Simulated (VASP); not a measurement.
Input of a VASP 6.6.1 run:

INCAR

```
  PREC = Accurate
  ENCUT = 600
  EDIFF = 1E-6
  ISMEAR = -1
  SIGMA = 0.05
  LREAL = F
  LASPH = T
  NELM = 120
  ALGO = Fast
  ISIF = 3
  LWAVE = F
  LCHARG = F
  ISPIN = 2
  MAGMOM = 4 4 0 0 0.6 0.6
  LORBIT = 11
  LMAXMIX = 6
  GGA = PE
  IBRION = 2
  NSW = 60
  EDIFFG = -0.01
```

File KPOINTS:

```
regular mesh
0
Gamma
  5 5 3
```

POSCAR

```
HoCuGe
1.0
    4.2200525309      0.0000000000      0.0000000000
   -2.1100262655      3.6546726971      0.0000000000
    0.0000000000      0.0000000000      7.1525068900
Ho Ge Cu
2 2 2
Direct
    0.0000000000      0.0000000000      0.7500457800
    0.0000000000      0.0000000000      0.2500457800
    0.3333333333      0.6666666667      0.4740474600
    0.6666666667      0.3333333333      0.9740474600
    0.6666666667      0.3333333333      0.5366087600
    0.3333333333      0.6666666667      0.0366087600
```

Potentials or basis: VASP PAW PBE potentials, release 64 (Ho_3, Ge_d, Cu), 4f in core.

Command:

```bash
$ cat potpaw_PBE.64/Ho_3/POTCAR potpaw_PBE.64/Ge_d/POTCAR potpaw_PBE.64/Cu/POTCAR > POTCAR
$ mpirun -np 1 vasp_std > vasp.out
```

Task: Estimate the space group after relaxing (to 0.05 Å).

Result: P6_3mc (No. 186).

Task: What does it give for the net moment?

Result: 0.00 μB per cell.

Task: Estimate the relaxed volume.

Result: 18.85 Å³/atom.

Task: What does it give for the relaxed cell?

Result: a = 4.261 Å, b = 4.261 Å, c = 7.193 Å, α = 90.00°, β = 90.00°, γ = 120.00°.

Final structure:
```xyz
6
Lattice="4.2613 0.0000 0.0000 -2.1307 3.6904 0.0000 0.0000 0.0000 7.1927" Properties=species:S:1:pos:R:3 pbc="T T T"
Ho    0.0000    0.0000    5.3991
Ho    0.0000    0.0000    1.8028
Ge    0.0000    2.4603    3.4265
Ge    2.1307    1.2301    7.0228
Cu    2.1307    1.2301    3.8386
Cu    0.0000    2.4603    0.2422
```

Caveat: the magnetic or orbital state may not be the lowest. The state reached can hang on the start; a lower one may exist.

The PBE cell relaxation behind this (6 atoms in its input) took 26 min on one MPI rank of Intel Xeon Platinum 8488C (Sapphire Rapids). The host was shared with other jobs.
